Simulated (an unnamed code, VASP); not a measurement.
# Cross-check of PtSe2 (Sudovikovite) between VASP and the unnamed code

One calculation is typed for both programs; each brings its own data sets. How far apart do they land? The cell is taken from a series of runs on this material, whose earlier steps may have relaxed, scaled, displaced or heated it; both programs get it as it stands.

Calculated with the unnamed code; plane waves, with VASP 6.6.1 beside it; PBEsol with D3(BJ).

## (1) The starting structure

Symmetry: P-3m1, No. 164, trigonal system. Conventional cell: a = 3.761 Å, b = 3.761 Å, c = 4.850 Å, α = 90.00°, β = 90.00°, γ = 120.00°. Nearest to Se lie 3 Pt at 2.51 Å. Pt has 6 Se at 2.51 Å nearest. Farther neighbours and most contacts between anions are not listed.

As a file:

```cif
data_structure
_symmetry_space_group_name_H-M 'P 1'
_symmetry_Int_Tables_number 1
_cell_length_a 3.7614
_cell_length_b 3.7614
_cell_length_c 4.8499
_cell_angle_alpha 90.000
_cell_angle_beta 90.000
_cell_angle_gamma 120.000
_cell_volume 59.42
loop_
_atom_site_label
_atom_site_type_symbol
_atom_site_fract_x
_atom_site_fract_y
_atom_site_fract_z
_atom_site_occupancy
Se1 Se 0.33333 0.66667 0.26133 1
Se2 Se 0.66667 0.33333 0.73867 1
Pt3 Pt 0.00000 0.00000 0.00000 1
```

## (2) VASP: zone-centre phonons, PBEsol with D3(BJ)

Second derivatives magnify differences that forces hide, and they need a tight electronic threshold.

Lines of VASP's logs that name or quote its potential files are left out.

Input file INCAR:

```
SYSTEM = PtSe2
PREC = Accurate
ENCUT = 500
EDIFF = 1E-08
NELM = 120
ISMEAR = 1
SIGMA = 0.2
LREAL = .FALSE.
ALGO = Normal
GGA = PS
IVDW = 12
NBANDS = 17
LASPH = .TRUE.
LORBIT = 11
LWAVE = .FALSE.
LCHARG = .FALSE.
ISIF = 2
IBRION = 6
NFREE = 2
POTIM = 0.015
NSW = 1
GGA_COMPAT = .FALSE.
KPAR = 2
```

Input file POSCAR:

```
PtSe2
1.0
    3.7613814349      0.0000000000      0.0000000000
   -1.8806907174      3.2574518760      0.0000000000
    0.0000000000      0.0000000000      4.8499038801
Se Pt
2 1
Direct
    0.3333333333      0.6666666667      0.2613332273
    0.6666666667      0.3333333333      0.7386667727
    0.0000000000      0.0000000000      0.0000000000
```

Input file KPOINTS:

```
Automatic mesh
0
Gamma
15 15 8
0 0 0
```

The projector-augmented-wave data sets are Se and Pt (PBE family, release 64).

Launch:

```bash
mpirun -np 2 vasp_std
```

Numbers of over 12 decimals in the logs are rounded to 6 here.

Log:

```text
[banner, memory and clock lines left out]
running    2 mpi-ranks, on    1 nodes
 distrk:  each k-point on    1 cores,    2 groups
 distr:  one band on    1 cores,    1 groups

 POSCAR found type information on POSCAR SePt
 POSCAR found :  2 types and       3 ions
|                                                                             |
|               ----> ADVICE to this user running VASP <----                  |
|                                                                             |
|     You enforced a specific xc type in the INCAR file but a different       |
|     [... a line on the potential file left out ...]
|     I HOPE YOU KNOW WHAT YOU ARE DOING!                                     |
|                                                                             |

 LDA part: xc-table for (Slater+PW92), standard interpolation
 POSCAR, INCAR and KPOINTS ok, starting setup
 FFT: planning ... GRIDC
 FFT: planning ... GRID_SOFT
 FFT: planning ... GRID
 WAVECAR not read
 entering main loop
       N       E                     dE             d eps       ncg     rms          rms(c)
DAV:   1     0.106212310712E+03    0.10621E+03   -0.99177E+03  6600   0.110E+03
DAV:   2    -0.121685842500E+02   -0.11838E+03   -0.11506E+03  8219   0.215E+02
DAV:   3    -0.167023182064E+02   -0.45337E+01   -0.45015E+01  7957   0.433E+01
DAV:   4    -0.167336785650E+02   -0.31360E-01   -0.31350E-01  8365   0.390E+00
DAV:   5    -0.167339959153E+02   -0.31735E-03   -0.31734E-03  8204   0.372E-01    0.127E+01
DAV:   6    -0.161580692771E+02    0.57593E+00   -0.48382E+00  6653   0.199E+01    0.779E+00
DAV:   7    -0.159318920653E+02    0.22618E+00   -0.90590E-01  6668   0.957E+00    0.382E+00
DAV:   8    -0.159088335873E+02    0.23058E-01   -0.62857E-02  7085   0.171E+00    0.837E-01
DAV:   9    -0.159056906665E+02    0.31429E-02   -0.77173E-03  7553   0.847E-01    0.204E-01
DAV:  10    -0.159057043402E+02   -0.13674E-04   -0.11855E-03  7423   0.216E-01    0.350E-02
DAV:  11    -0.159057034809E+02    0.85934E-06   -0.45120E-05  8517   0.568E-02    0.230E-02
DAV:  12    -0.159057030202E+02    0.46064E-06   -0.34589E-06  7305   0.141E-02    0.385E-03
DAV:  13    -0.159057030467E+02   -0.26483E-07   -0.55246E-07  8622   0.514E-03    0.125E-03
DAV:  14    -0.159057030560E+02   -0.92839E-08   -0.40330E-08  7674   0.156E-03
   1 F= -.17216729E+02 E0= -.17217089E+02  d E =0.108015E-02
[... from here on, the cycles between the ionic steps are left out ...]
   2 F= -.17215879E+02 E0= -.17216237E+02  d E =0.107651E-02
   3 F= -.17215879E+02 E0= -.17216237E+02  d E =0.107646E-02
   4 F= -.17215828E+02 E0= -.17216239E+02  d E =0.123090E-02
   5 F= -.17215423E+02 E0= -.17215727E+02  d E =0.911960E-03
   6 F= -.17215074E+02 E0= -.17215437E+02  d E =0.108952E-02
   7 F= -.17215074E+02 E0= -.17215437E+02  d E =0.108956E-02
   8 F= -.17215008E+02 E0= -.17215367E+02  d E =0.107763E-02
 Finite differences progress:
  Degree of freedom:   4/  4
  Displacement:        1/  2
  Total:               7/  8
 bond charge predicted
       N       E                     dE             d eps       ncg     rms          rms(c)
DAV:   1    -0.158989204713E+02    0.50622E-02   -0.48774E+00  6547   0.114E+01    0.326E-01
DAV:   2    -0.159047895384E+02   -0.58691E-02   -0.60467E-02  7317   0.173E+00    0.205E-01
DAV:   3    -0.159043230850E+02    0.46645E-03   -0.12990E-03  8320   0.243E-01    0.148E-01
DAV:   4    -0.159039929210E+02    0.33016E-03   -0.17665E-03  6964   0.219E-01    0.311E-02
DAV:   5    -0.159039898907E+02    0.30303E-05   -0.51391E-05  7255   0.552E-02    0.182E-02
DAV:   6    -0.159039837413E+02    0.61494E-05   -0.13408E-05  7158   0.245E-02    0.790E-03
DAV:   7    -0.159039828793E+02    0.86202E-06   -0.12881E-05  7771   0.188E-02    0.334E-03
DAV:   8    -0.159039826831E+02    0.19614E-06   -0.86371E-07  7051   0.550E-03    0.105E-03
DAV:   9    -0.159039826746E+02    0.85490E-08   -0.13885E-07  8065   0.200E-03    0.367E-04
DAV:  10    -0.159039826749E+02   -0.34152E-09   -0.13614E-08  4109   0.719E-04
   9 F= -.17215008E+02 E0= -.17215367E+02  d E =0.107763E-02
 Finite differences progress:
  Degree of freedom:   4/  4
  Displacement:        2/  2
  Total:               8/  8
```

Parts of OUTCAR (step 2):

```text
ion  position               nearest neighbor table
   1  0.333  0.667  0.261-   3 2.51   3 2.51   3 2.51
   2  0.667  0.333  0.739-   3 2.51   3 2.51   3 2.51
   3  0.000  0.000  0.000-   1 2.51   2 2.51   2 2.51   1 2.51   2 2.51   1 2.51

  LATTYP: Found a hexagonal cell.
 ALAT       =     3.7613814349
 C/A-ratio  =     1.2893943260

 Subroutine GETGRP returns: Found 12 space group operations
 (whereof 12 operations were pure point group operations)

The static configuration has the point symmetry D_3d.

 Found    192 irreducible k-points:

   k-points           NKPTS =    192   k-points in BZ     NKDIM =    192   number of bands    NBANDS=     17

   dimension x,y,z NGX =    28 NGY =   28 NGZ =   36
   dimension x,y,z NGXF=    56 NGYF=   56 NGZF=   72

   ENCUT  =  500.0 eV  36.75 Ry    6.06 a.u.   6.86  6.86  8.84*2*pi/ulx,y,z

   NELECT =      22.0000    total number of electrons

 k-points in reciprocal lattice and weights: Automatic mesh
   0.00000000  0.00000000  0.00000000       0.001
   0.06666667  0.00000000  0.00000000       0.003
   0.13333333  0.00000000  0.00000000       0.003
   0.20000000  0.00000000  0.00000000       0.003
   0.26666667  0.00000000  0.00000000       0.003
   0.33333333  0.00000000  0.00000000       0.003
   0.40000000  0.00000000  0.00000000       0.003
   0.46666667  0.00000000  0.00000000       0.003
   0.06666667  0.06666667  0.00000000       0.003
[...]
0.33333333  0.26666667  0.50000000       0.007
   0.33333333  0.33333333  0.50000000       0.001

 Edisp (eV)   -1.31103

 average (electrostatic) potential at core
       1 -52.4814       2 -52.5108       3 -68.2285

 E-fermi :   6.5791

 k-point     1 :       0.0000    0.0000    0.0000
  band No.  band energies     occupation
    ...
      6       2.7296      2.00000
      7       2.7296      2.00000
      8       4.1141      2.00000
      9       5.5662      2.00000
     10       5.5662      2.00000
     11       7.3460     -0.00000
     12       7.7670     -0.00000
     13       7.7670     -0.00000
     14       9.8393     -0.00000
     15      10.6501      0.00000
    ...

 k-point     2 :       0.0667    0.0000    0.0000
  band No.  band energies     occupation
    ...
      6       2.6653      2.00000
      7       2.6934      2.00000
      8       4.0075      2.00000
      9       5.3460      2.00000
     10       5.4951      2.00000
     11       6.9561     -0.02278
     12       7.8191     -0.00000
     13       7.9582     -0.00000
     14      10.2076     -0.00000
     15      10.9536      0.00000
    ...

 k-point     3 :       0.1333    0.0000    0.0000
  band No.  band energies     occupation
    ...
      7       2.6010      2.00000
      8       3.6876      2.00000
      9       4.9573      2.00000
     10       5.2855      2.00000
     11       6.3480      2.06929
     12       7.9748     -0.00000
     13       8.1249     -0.00000
     14      10.9403      0.00000
     15      11.6686      0.00000
     16      13.2916      0.00000
    ...

 Edisp (eV)   -1.31103

  Total      -1.30973    -1.30973    -1.32250    -0.00000    -0.00000     0.00000
  in kB     -35.31299   -35.31299   -35.65721    -0.00000    -0.00000     0.00000
  external pressure =      -35.43 kB  Pullay stress =        0.00 kB

  energy-cutoff  :      500.00
  volume of cell :       59.42
      direct lattice vectors                 reciprocal lattice vectors
     3.761381435  0.000000000  0.000000000     0.265859769  0.153494209  0.000000000
    -1.880690717  3.257451876  0.000000000     0.000000000  0.306988419  0.000000000
     0.000000000  0.000000000  4.849903880     0.000000000  0.000000000  0.206189653

 POSITION                                       TOTAL-FORCE (eV/Angst)
 -----------------------------------------------------------------------------------
     -0.00000      2.17163      1.26744         0.000000     -0.000000     -0.099909
      1.88069      1.08582      3.58246         0.000000      0.000000     -0.129555
      0.00000      0.00000     -0.01500        -0.000000      0.000000      0.229464
 -----------------------------------------------------------------------------------
    total drift:                                0.000000      0.000000      0.000053

  FREE ENERGIE OF THE ION-ELECTRON SYSTEM (eV)
  ---------------------------------------------------
  free  energy   TOTEN  =       -17.2150081762 eV

  energy  without entropy=      -17.2160858089  energy(sigma->0) =      -17.21536739

 Eigenvectors and eigenvalues of the dynamical matrix
 ----------------------------------------------------

   1 f  =    6.545088 THz    41.124002 2PiTHz  218.320644 cm-1    27.068298 meV
             X         Y         Z           dx          dy          dz
     -0.000000  2.171635  1.267441     0.000000    0.000000   -0.525665
      1.880691  1.085817  3.582463     0.000000    0.000000   -0.525665
      0.000000  0.000000  0.000000     0.000000    0.000000    0.668844

   2 f  =    6.419919 THz    40.337542 2PiTHz  214.145456 cm-1    26.550641 meV
             X         Y         Z           dx          dy          dz
     -0.000000  2.171635  1.267441    -0.193058   -0.488879   -0.000000
      1.880691  1.085817  3.582463    -0.193058   -0.488879    0.000000
      0.000000  0.000000  0.000000     0.245692    0.622164    0.000000

   3 f  =    6.419919 THz    40.337542 2PiTHz  214.145456 cm-1    26.550641 meV
             X         Y         Z           dx          dy          dz
     -0.000000  2.171635  1.267441     0.488879   -0.193058    0.000000
      1.880691  1.085817  3.582463     0.488879   -0.193058   -0.000000
      0.000000  0.000000  0.000000    -0.622164    0.245692    0.000000

   4 f  =    6.084299 THz    38.228781 2PiTHz  202.950384 cm-1    25.162629 meV
             X         Y         Z           dx          dy          dz
     -0.000000  2.171635  1.267441     0.000000    0.000000   -0.707107
      1.880691  1.085817  3.582463     0.000000   -0.000000    0.707107
      0.000000  0.000000  0.000000    -0.000000   -0.000000    0.000000

   5 f  =    4.901135 THz    30.794740 2PiTHz  163.484270 cm-1    20.269457 meV
             X         Y         Z           dx          dy          dz
     -0.000000  2.171635  1.267441     0.259713    0.657685    0.000000
      1.880691  1.085817  3.582463    -0.259713   -0.657685   -0.000000
      0.000000  0.000000  0.000000    -0.000000    0.000000    0.000000

   6 f  =    4.901135 THz    30.794740 2PiTHz  163.484270 cm-1    20.269457 meV
             X         Y         Z           dx          dy          dz
     -0.000000  2.171635  1.267441     0.657685   -0.259713   -0.000000
      1.880691  1.085817  3.582463    -0.657685    0.259713    0.000000
      0.000000  0.000000  0.000000    -0.000000    0.000000    0.000000

   7 f/i=    0.000090 THz     0.000565 2PiTHz    0.003000 cm-1     0.000372 meV
             X         Y         Z           dx          dy          dz
     -0.000000  2.171635  1.267441     0.000000    0.000000   -0.472944
      1.880691  1.085817  3.582463     0.000000    0.000000   -0.472944
      0.000000  0.000000  0.000000     0.000000    0.000000   -0.743403

   8 f/i=    0.000561 THz     0.003527 2PiTHz    0.018723 cm-1     0.002321 meV
             X         Y         Z           dx          dy          dz
     -0.000000  2.171635  1.267441     0.472874   -0.010768   -0.000000
      1.880691  1.085817  3.582463     0.472874   -0.010768    0.000000
      0.000000  0.000000  0.000000     0.743143   -0.016923    0.000000

   9 f/i=    0.000561 THz     0.003527 2PiTHz    0.018723 cm-1     0.002321 meV
             X         Y         Z           dx          dy          dz
     -0.000000  2.171635  1.267441     0.010768    0.472874    0.000000
      1.880691  1.085817  3.582463     0.010768    0.472874   -0.000000
      0.000000  0.000000  0.000000     0.016923    0.743143    0.000000

 ELASTIC MODULI CONTR FROM IONIC RELAXATION (kBar)
 Direction    XX          YY          ZZ          XY          YZ          ZX
 --------------------------------------------------------------------------------
 XX        -588.9911   -358.4932   -563.8318     -0.0000    237.3518      0.0000
 YY        -358.4932   -588.9911   -563.8318     -0.0000   -237.3518     -0.0000
 ZZ        -563.8318   -563.8318   -671.0535     -0.0000     -0.0000      0.0000
 XY          -0.0000     -0.0000     -0.0000   -115.2489     -0.0000    237.3524
 YZ         237.3518   -237.3518     -0.0000     -0.0000   -488.8190     -0.0000
 ZX           0.0000     -0.0000      0.0000    237.3524     -0.0000   -488.8216
 --------------------------------------------------------------------------------

 total charge
# of ion       s       p       d       tot
------------------------------------------
    1        1.488   2.209   0.072   3.769
    2        1.488   2.209   0.072   3.769
    3        0.675   0.688   8.034   9.397
--------------------------------------------------
tot          3.651   5.106   8.177  16.935

[... 3 further parts left out ...]
```

The last energy, forces, stress and levels in OUTCAR belong to the last displaced cell, not to the cell of POSCAR. The PAW data sets were made with PBE, which is usual practice but a small mismatch for other functionals.

Levels, forces or a CONTCAR printed for this step are those of its last displaced cell, not of the structure at rest.

(Continued in part 2 of 2.)

[Lines on the potential files, build, host, timing and source positions are cut from VASP's logs without a mark.]

[Logs are printed without paths, hosts, clocks, repeated set-up lines and the standing remarks that a program may print on its own settings, such as how far it seeks lower states.]

[Hosts, paths, dates, database ids (printed as entryN), source tags and the programs' standing remarks are cut or masked in the printed files.]

[VASP runs that did not converge can be left out without a line of their own.]
